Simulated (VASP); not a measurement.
# Ba8CO10 in VASP: notebook

The runs below take Ba8CO10 through single point, with PBE.

All numbers are computed with VASP 6.6.1; they aren't measurements. Logs are shortened: lines on timing, memory, paths and dates and some standing lists are left out, and cuts for length are marked.

## (1) The slab as given

The cell holds a slab with vacuum, 19 atoms: a = 7.773 Å, b = 5.496 Å, c = 16.829 Å, α = 90.00°, β = 90.00°, γ = 90.00°.

## (2) Single point, PBE

Input file INCAR:

```
SYSTEM = Ba8CO10
  PREC = Accurate
  ENCUT = 520
  EDIFF = 1E-6
  ISMEAR = -1
  SIGMA = 0.05
  LREAL = Auto
  LASPH = .TRUE.
  NELM = 80
  ALGO = Fast
  ISIF = 2
  LWAVE = .FALSE.
  LCHARG = .FALSE.
  GGA = PE
  NBANDS = 87
```

Input file KPOINTS:

```
regular mesh
0
G
  2 2 1
  0 0 0
```

Input file POSCAR:

```
Ba8CO10
1.0
    7.7725180000      0.0000000000      0.0000000000
    0.0000000000      5.4960000000      0.0000000000
    0.0000000000      0.0000000000     16.8293880000
Ba O C
8 10 1
Direct
    0.0000000000      0.0000000000      0.0594198672
    0.7359648443      0.5008187773      0.1628401461
    0.2916172082      0.5279475983      0.1622875413
    0.5000052750      0.0000000000      0.0594198672
    0.4577538450     -0.0191775837      0.3063807193
    0.2437562705      0.4873726346      0.4124630082
    0.7416129496      0.4510553130      0.4170858738
   -0.0320359503     -0.0025655022      0.2899748939
    0.2410930409      0.0070232897      0.1640463694
    0.5000052750      0.5000000000      0.0594198672
    0.0000000000      0.5000000000      0.0594198672
    0.7360935028     -0.0591521106      0.1562326568
    0.7105676693     -0.0105167394      0.3741074839
   -0.0232871767      0.5331331878      0.3140577661
    0.4943185722      0.4116266376      0.3131189322
    0.2562232728      0.0219068413      0.4401467243
    0.0228240063      0.2150655022      0.4811880266
    0.0223093726     -0.1826965066      0.4928046106
    0.0963137043      0.0121360990      0.4729702589
```

Potentials or basis: VASP PAW PBE potentials, release 64 (Ba_sv, O, C).

Run with:

```
> cat potpaw_PBE.64/Ba_sv/POTCAR potpaw_PBE.64/O/POTCAR potpaw_PBE.64/C/POTCAR > POTCAR
> mpirun -np 1 vasp_std > vasp.out
```

OUTCAR:

```text
SYSTEM = Ba8CO10
   PREC = Accurate
   ENCUT = 520
   EDIFF = 1E-6
   ISMEAR = -1
   LREAL = Auto
   LASPH = .TRUE.
   NELM = 80
   ISIF = 2
   GGA = PE

 ion  position               nearest neighbor table
   1  0.000  0.000  0.059-   9 2.57  12 2.64  11 2.75  11 2.75   2 3.84   2 3.85   3 3.86   4 3.89
                             4 3.89   8 3.89   3 4.07
   2  0.736  0.501  0.163-  12 2.42  10 2.53  11 2.69  12 3.08  14 3.16  15 3.19   3 3.46   4 3.73
                             4 3.74   1 3.84   1 3.85   8 3.91   8 3.93   5 4.18   7 4.29   3 4.32
   3  0.292  0.528  0.162-  10 2.38   9 2.66  11 2.86   9 2.89  15 3.06   2 3.46   4 3.51   5 3.71
                             4 3.75   1 3.86   1 4.07   5 4.07   8 4.20   6 4.23   2 4.32   8 4.41
   4  0.500  0.000  0.059-  12 2.48   9 2.67  10 2.75  10 2.75   3 3.51   2 3.73   2 3.74   3 3.75
                             1 3.89   1 3.89   5 4.17
   5  0.458  0.981  0.306-  13 2.27  15 2.39  16 2.75   9 2.93  15 3.14  12 3.33   6 3.65   6 3.70
                             3 3.71   8 3.82   7 3.88   8 3.98   3 4.07   7 4.10   4 4.17   2 4.18
   6  0.244  0.487  0.412-  17 2.55  15 2.60  16 2.60  14 2.67  18 2.84  16 2.98  19 3.03  19 3.27
                             5 3.65   5 3.70   7 3.88   7 3.91   8 4.01   8 4.09   3 4.23
   7  0.742  0.451  0.417-  14 2.56  15 2.61  13 2.65  17 2.76  13 3.06  18 3.23   8 3.73   5 3.88
                             6 3.88   6 3.91   8 4.09   5 4.10   2 4.29
   8  0.968  0.997  0.290-  13 2.45  14 2.58  12 2.90  14 2.97   9 3.00  19 3.24   7 3.73   5 3.82
                             1 3.89   2 3.91   2 3.93   5 3.98   6 4.01   7 4.09   6 4.09   3 4.20
   9  0.241  0.007  0.164-   1 2.57   3 2.66   4 2.67   3 2.89   5 2.93   8 3.00
  10  0.500  0.500  0.059-   3 2.38   2 2.53   4 2.75   4 2.75
  11  0.000  0.500  0.059-   2 2.69   1 2.75   1 2.75   3 2.86
  12  0.736  0.941  0.156-   2 2.42   4 2.48   1 2.64   8 2.90   2 3.08   5 3.33
  13  0.711  0.989  0.374-   5 2.27   8 2.45   7 2.65   7 3.06
  14  0.977  0.533  0.314-   7 2.56   8 2.58   6 2.67   8 2.97   2 3.16
  15  0.494  0.412  0.313-   5 2.39   6 2.60   7 2.61   3 3.06   5 3.14   2 3.19
  16  0.256  0.022  0.440-  19 1.36   6 2.60   5 2.75   6 2.98
  17  0.023  0.215  0.481-  19 1.26   6 2.55   7 2.76
  18  0.022  0.817  0.493-  19 1.26   6 2.84   7 3.23
  19  0.096  0.012  0.473-  18 1.26  17 1.26  16 1.36   6 3.03   8 3.24   6 3.27

  LATTYP: Found a simple orthorhombic cell.
 ALAT       =     5.4960000000
 B/A-ratio  =     1.4142136099
 C/A-ratio  =     3.0621157205

  Lattice vectors:

 A1 = (   0.0000000000,  -5.4960000000,   0.0000000000)
 A2 = (   7.7725180000,   0.0000000000,   0.0000000000)
 A3 = (   0.0000000000,   0.0000000000,  16.8293880000)

Analysis of symmetry for initial positions (statically):
=====================================================================
 Subroutine PRICEL returns:
 Original cell was already a primitive cell.

 Routine SETGRP: Setting up the symmetry group for a
 simple orthorhombic supercell.

 Subroutine GETGRP returns: Found  1 space group operations
 (whereof  1 operations were pure point group operations)
 out of a pool of  8 trial point group operations.

The static configuration has the point symmetry C_1 .

Analysis of symmetry for dynamics (positions and initial velocities):
=====================================================================
 Subroutine PRICEL returns:
 Original cell was already a primitive cell.

 Routine SETGRP: Setting up the symmetry group for a
 simple orthorhombic supercell.

 Subroutine GETGRP returns: Found  1 space group operations
 (whereof  1 operations were pure point group operations)
 out of a pool of  8 trial point group operations.

The dynamic configuration has the point symmetry C_1 .

 Subroutine INISYM returns: Found  1 space group operations
 (whereof  1 operations are pure point group operations),
 and found     1 'primitive' translations

----------------------------------------------------------------------------------------

                                     Primitive cell

  volume of cell :     718.9137

  direct lattice vectors                    reciprocal lattice vectors
     7.772518000  0.000000000  0.000000000     0.128658435  0.000000000  0.000000000
     0.000000000  5.496000000  0.000000000     0.000000000  0.181950509  0.000000000
     0.000000000  0.000000000 16.829388000     0.000000000  0.000000000  0.059419867

  length of vectors
     7.772518000  5.496000000 16.829388000     0.128658435  0.181950509  0.059419867

  position of ions in fractional coordinates (direct lattice)
     0.000000000  0.000000000  0.059419867
     0.735964844  0.500818777  0.162840146
     0.291617208  0.527947598  0.162287541
     0.500005275  0.000000000  0.059419867
     0.457753845  0.980822416  0.306380719
     0.243756271  0.487372635  0.412463008
[... 11 lines left out ...]
     0.022309373  0.817303493  0.492804611
     0.096313704  0.012136099  0.472970259

  ion indices of the primitive-cell ions
   primitive index   ion index
                 1           1
                 2           2
                 3           3
                 4           4
                 5           5
                 6           6
[... 11 lines left out ...]
                18          18
                19          19

----------------------------------------------------------------------------------------

 KPOINTS: regular mesh

Automatic generation of k-mesh.
 Grid dimensions read from file:
 generate k-points for:    2    2    1

 Generating k-lattice:

  Cartesian coordinates                     Fractional coordinates (reciprocal lattice)
     0.064329217  0.000000000  0.000000000     0.500000000  0.000000000  0.000000000
     0.000000000  0.090975255  0.000000000     0.000000000  0.500000000  0.000000000
     0.000000000  0.000000000  0.059419867     0.000000000  0.000000000  1.000000000

  Length of vectors
     0.064329217  0.090975255  0.059419867

  Shift w.r.t. Gamma in fractional coordinates (k-lattice)
     0.000000000  0.000000000  0.000000000

 Subroutine IBZKPT returns following result:
 ===========================================

 Found      4 irreducible k-points:

 Following reciprocal coordinates:
            Coordinates               Weight
  0.000000  0.000000  0.000000      1.000000
  0.500000  0.000000  0.000000      1.000000
  0.000000  0.500000  0.000000      1.000000
  0.500000  0.500000  0.000000      1.000000
   k-points           NKPTS =      4   k-points in BZ     NKDIM =      4   number of bands    NBANDS=     87
   number of dos      NEDOS =    301   number of ions     NIONS =     19
   total plane-waves  NPLWV = 317520
   dimension x,y,z NGX =    60 NGY =   42 NGZ =  126
   dimension x,y,z NGXF=   120 NGYF=   84 NGZF=  252
   ions per type =               8  10   1
   NGX,Y,Z   is equivalent  to a cutoff of  12.83, 12.70, 12.45 a.u.
   NGXF,Y,Z  is equivalent  to a cutoff of  25.67, 25.41, 24.89 a.u.
 SYSTEM =  Ba8CO10
   PREC   = accura    normal or accurate (medium, high low for compatibility)
   ISTART =      0    job   : 0-new  1-cont  2-samecut
   ICHARG =      2    charge: 1-file 2-atom 10-const
   ISPIN  =      1    spin polarized calculation?
   LNONCOLLINEAR =      F non collinear calculations
   LSORBIT =      F    spin-orbit coupling
   LASPH  =      T    aspherical Exc in radial PAW
   ENCUT  =  520.0 eV  38.22 Ry    6.18 a.u.  14.45 10.22 31.29*2*pi/ulx,y,z
   NELM   =     80;   NELMIN=  2; NELMDL= -5     # of ELM steps
   EDIFF  = 0.1E-05   stopping-criterion for ELM
   LREAL  =      T    real-space projection
   EDIFFG = 0.1E-04   stopping-criterion for IOM
   NSW    =      0    number of steps for IOM
   IBRION =     -1    ionic relax: 0-MD 1-quasi-New 2-CG
   NFREE  =      0    steps in history (QN), initial steepest desc. (CG)
   ISIF   =      2    stress and relaxation
   ISYM   =      2    0-nonsym 1-usesym 2-fastsym
   POTIM  = 0.5000    time-step for ionic-motion
   TEBEG  =    0.0;   TEEND  =   0.0 temperature during run
   PSTRESS=    0.0 pullay stress
   NELECT =     144.0000    total number of electrons
   NUPDOWN=      -1.0000    fix difference up-down
   EMIN   =  10.00;   EMAX   =-10.00  energy-range for DOS
   EFERMI =   0.00;   METHOD = LEGACY
   ISMEAR =    -1;   SIGMA  =   0.05  broadening in eV -4-tet -1-fermi 0-gaus
   EFERMI_NEDOS =   21; number of points for ismear=-14 and -15
   IALGO  =     68    algorithm
   IMIX   =      4    mixing-type and parameters
     AMIX     =   0.40;   BMIX     =  1.00
     AMIX_MAG =   1.60;   BMIX_MAG =  1.00
  volume/ion in A,a.u.               =      37.84       255.34
  Fermi-wavevector in a.u.,A,eV,Ry     =   0.957863  1.810099 12.483366  0.917502
  Thomas-Fermi vector in A             =   2.086919
   LORBIT       =      0    0 simple, 1 ext, 2 COOP (PROOUT), +10 PAW based schemes
   GGA     = PE    functional components
   LHFCALC =     F    Hartree Fock is set to
   AEXX    =    0.0000 exact exchange contribution
   IVDW    =     0    specifies the selected vdW correction
   LEPSILON=     F    determine dielectric tensor
   LRPA    =     F    only Hartree local field effects (RPA)
 non-spin polarized calculation
 RMM-DIIS sequential band-by-band and
  energy-cutoff  :      520.00
  volume of cell :      718.91
 maximum number of plane-waves:     19388
 NGX is ok and might be reduce to    60
   NGX = 29   NGY = 21   NGZ = 63

 number of electron     143.9999993 magnetization

 Free energy of the ion-electron system (eV)
  ---------------------------------------------------
  ext. energy  EPLUGINS =         0.00000000
  ---------------------------------------------------
  free energy    TOTEN  =      -114.15494458 eV

  energy without entropy =     -114.15494456  energy(sigma->0) =     -114.15494457

 E-fermi :   0.4193     XC(G=0):  -5.6721

 val. band max:       -0.4751207030   @ k =   0.5000   0.0000   0.0000
 cond. band min:       1.2863513698   @ k =   0.0000   0.0000   0.0000
 fundamental gap:      1.7614720727
 Fermi energy:         0.4193108247

 k-point     1 :       0.0000    0.0000    0.0000
  band No.  band energies     occupation
      1     -27.8119      2.00000
      2     -27.4351      2.00000
      3     -27.1013      2.00000
      4     -26.9590      2.00000
      5     -26.9122      2.00000
      6     -26.7198      2.00000
[... 76 lines left out ...]
     83       3.4279      0.00000
     84       3.6059      0.00000

 k-point     2 :       0.5000    0.0000    0.0000
  band No.  band energies     occupation
      1     -27.8045      2.00000
      2     -27.4437      2.00000
      3     -27.0870      2.00000
      4     -26.9483      2.00000
      5     -26.9279      2.00000
      6     -26.7214      2.00000
[... 76 lines left out ...]
     83       3.3543      0.00000
     84       3.4618      0.00000

 k-point     3 :       0.0000    0.5000    0.0000
  band No.  band energies     occupation
      1     -27.7918      2.00000
      2     -27.4275      2.00000
      3     -27.0554      2.00000
      4     -26.9518      2.00000
      5     -26.9362      2.00000
      6     -26.7197      2.00000
[... 76 lines left out ...]
     83       3.6008      0.00000
     84       3.6797      0.00000

 k-point     4 :       0.5000    0.5000    0.0000
  band No.  band energies     occupation
      1     -27.7861      2.00000
      2     -27.4343      2.00000
      3     -27.0498      2.00000
      4     -26.9396      2.00000
      5     -26.9340      2.00000
      6     -26.7293      2.00000
[... 76 lines left out ...]
     83       3.8422      0.00000
     84       3.9938      0.00000
 [bands above 84 left out]

------------------------ aborting loop because EDIFF is reached ----------------------------------------

  FORCE on cell =-STRESS in cart. coord.  units (eV):
  Direction    XX          YY          ZZ          XY          YZ          ZX
  --------------------------------------------------------------------------------------
  -------------------------------------------------------------------------------------
  Total       12.0652358      8.5725325      1.1921261     -3.1400777      0.5250745      0.1034718
  in kB       26.8886880     19.1048196      2.6567826     -6.9980040      1.1701855      0.2305982
  external PRESSURE =      16.2167634 kB  Pullay stress =       0.0000000 kB

 VOLUME and BASIS-vectors are now :
 -----------------------------------------------------------------------------
  energy-cutoff  :      520.00
  volume of cell :      718.91
      direct lattice vectors                 reciprocal lattice vectors
     7.772518000  0.000000000  0.000000000     0.128658435  0.000000000  0.000000000
     0.000000000  5.496000000  0.000000000     0.000000000  0.181950509  0.000000000
     0.000000000  0.000000000 16.829388000     0.000000000  0.000000000  0.059419867

 POSITION                                       TOTAL-FORCE (eV/Angst)
 -----------------------------------------------------------------------------------
      0.00000      0.00000      1.00000         0.138145      0.021571     -0.436166
      5.72030      2.75250      2.74050         1.415360     -0.973191      0.453446
      2.26660      2.90160      2.73120        -2.072194     -0.843348      0.615203
      3.88630      0.00000      1.00000        -0.174434      0.245827     -0.918242
      3.55790      5.39060      5.15620        -0.416301     -0.690840     -0.400644
      1.89460      2.67860      6.94150        -0.664123      1.161640      0.352489
[... 11 lines left out ...]
      0.17340      4.49190      8.29360         0.683271     -1.196900     -0.195952
      0.74860      0.06670      7.95980         0.302545     -0.755212      0.263841
 -----------------------------------------------------------------------------------
    total drift:                               -0.004358     -0.012401      0.004859

  FREE ENERGIE OF THE ION-ELECTRON SYSTEM (eV)
  ---------------------------------------------------
  free  energy   TOTEN  =      -114.1549445832 eV

  energy  without entropy=     -114.1549445556  energy(sigma->0) =     -114.15494457
```

Run time: 11 min. Hardware: 1 thread of Intel Xeon Platinum 8375C at 2.90GHz (Ice Lake), shared host; peak memory 0.72 GiB.

What came out:

```yaml
Free_energy: -114.1549 eV
Largest_force: 2.320 eV/Å
Band_gap_on_the_k_mesh: 1.76 eV, indirect (least direct gap 1.78 eV)
```

Forces on the atoms (eV/Å):
```
Ba   0.138  0.022 -0.436
Ba   1.415 -0.973  0.453
Ba  -2.072 -0.843  0.615
Ba  -0.174  0.246 -0.918
Ba  -0.416 -0.691 -0.401
Ba  -0.664  1.162  0.352
Ba   0.488  0.504  0.201
Ba  -0.261 -0.195  0.046
O    0.135  0.085 -0.704
O    0.288 -0.055  0.059
O    0.034 -0.004  1.180
O    0.156  1.236 -0.123
O    0.872 -0.139  0.275
O    0.615 -0.502 -0.145
O   -0.329  1.296 -0.560
O   -0.182 -1.208 -0.274
O   -1.027  2.011  0.310
O    0.683 -1.197 -0.196
C    0.303 -0.755  0.264
```

Caveat: the k mesh is coarse (spacing up to 0.57 Å⁻¹), so the values aren't converged; spin-orbit coupling is left out, which moves the levels of the heavy elements.

## (3) Single point, PBE

Input file INCAR:

```
SYSTEM = Ba8CO10
ALGO     = Fast           ! electronic algorithm
EDIFF    = 1E-6           ! SCF threshold, eV
ENCUT    = 520            ! plane-wave cutoff, eV
GGA      = PE             ! functional
ISIF     = 2              ! what is computed and relaxed
ISMEAR   = -1             ! smearing method
LASPH    = .True.         ! aspherical terms in the spheres
LCHARG   = .False.        ! write CHGCAR
LREAL    = Auto         
LWAVE    = .False.        ! write WAVECAR
NBANDS   = 87             ! bands
NELM     = 100            ! most SCF steps
PREC     = Accurate       ! precision mode
SIGMA    = 0.05           ! smearing width, eV
```

Input file KPOINTS:

```
k-points
0
Gamma
  2 2 1
  0 0 0
```

Input file POSCAR:

```
Ba8CO10
1.0
    7.7725180000      0.0000000000      0.0000000000
    0.0000000000      5.4960000000      0.0000000000
    0.0000000000      0.0000000000     16.8293880000
Ba O C
8 10 1
Direct
    0.0000000000      0.0000000000      0.0594198672
    0.7409053282      0.5006368268      0.1684731495
    0.2820836182      0.5215975255      0.1624123230
    0.5000052750      0.0000000000      0.0594198672
    0.4487863521     -0.0235080058      0.3028214692
    0.2357279842      0.4971797671      0.4144238638
    0.7347940526      0.4318959243      0.4154280595
   -0.0381986893     -0.0026928675      0.2845320341
    0.2293979892     -0.0058224163      0.1524060174
    0.5000052750      0.5000000000      0.0594198672
    0.0000000000      0.5000000000      0.0594198672
    0.7173994322      0.0012190684      0.1576111977
    0.7177982734     -0.0042940320      0.3736321249
    0.0101254188      0.4685953421      0.3133387857
    0.4822118135      0.4755640466      0.2909612637
    0.2588865024      0.0167940320      0.4501411460
    0.0235573594      0.2157023290      0.4872429110
    0.0365132638     -0.1883187773      0.5064771220
    0.1057572334      0.0095524017      0.4827270011
```

Potentials or basis: VASP PAW PBE potentials, release 64 (Ba_sv, O, C).

Run with:

```
> cat potpaw_PBE.64/Ba_sv/POTCAR potpaw_PBE.64/O/POTCAR potpaw_PBE.64/C/POTCAR > POTCAR
> mpirun -np 1 vasp_std > vasp.out
```

Run time: 9.9 min. Hardware: 1 thread of Intel Xeon Platinum 8375C at 2.90GHz (Ice Lake), shared host; peak memory 0.72 GiB.

The run converged. Its results:

- Free energy: -114.6395 eV
- Largest force: 2.048 eV/Å
- Band gap on the k mesh: 1.64 eV, indirect (least direct gap 1.65 eV)

Forces in eV/Å, atoms in the order of the input:
```
Ba  -0.558  0.143 -1.407
Ba   0.579 -0.122 -0.588
Ba  -1.641 -0.858 -0.268
Ba  -0.467  0.267 -1.654
Ba   0.371  0.300 -0.121
Ba  -0.209  0.407  0.648
Ba   0.802  0.560  0.295
Ba   0.111 -0.261 -0.065
O    0.645  0.227  0.741
O    0.480 -0.027  0.733
O   -0.197  0.022  1.344
O    0.846 -0.099  0.860
O   -0.334 -0.128 -0.250
O   -0.498  0.163 -0.133
O    0.258 -0.024  0.624
O    1.385 -0.575 -1.124
O   -0.245  0.206  0.087
O    0.586 -0.342 -0.435
C   -1.915  0.140  0.713
```

Levels at points of the mesh, in eV from the valence-band top:
```tsv
k point	band 70	band 71	band 72	band 73	band 74	band 75
(0.00, 0.00, 0.00)	-0.38	-0.34	-0.01	1.64	1.73	1.91
(0.50, 0.00, 0.00)	-0.39	-0.31	0.00	1.95	2.11	2.24
(0.00, 0.50, 0.00)	-0.98	-0.56	-0.51	2.22	2.46	2.47
(0.50, 0.50, 0.00)	-1.00	-0.58	-0.47	2.31	2.54	2.93
```

Caveat: the k mesh is coarse (spacing up to 0.57 Å⁻¹), so the values aren't converged; spin-orbit coupling is left out, which moves the levels of the heavy elements.
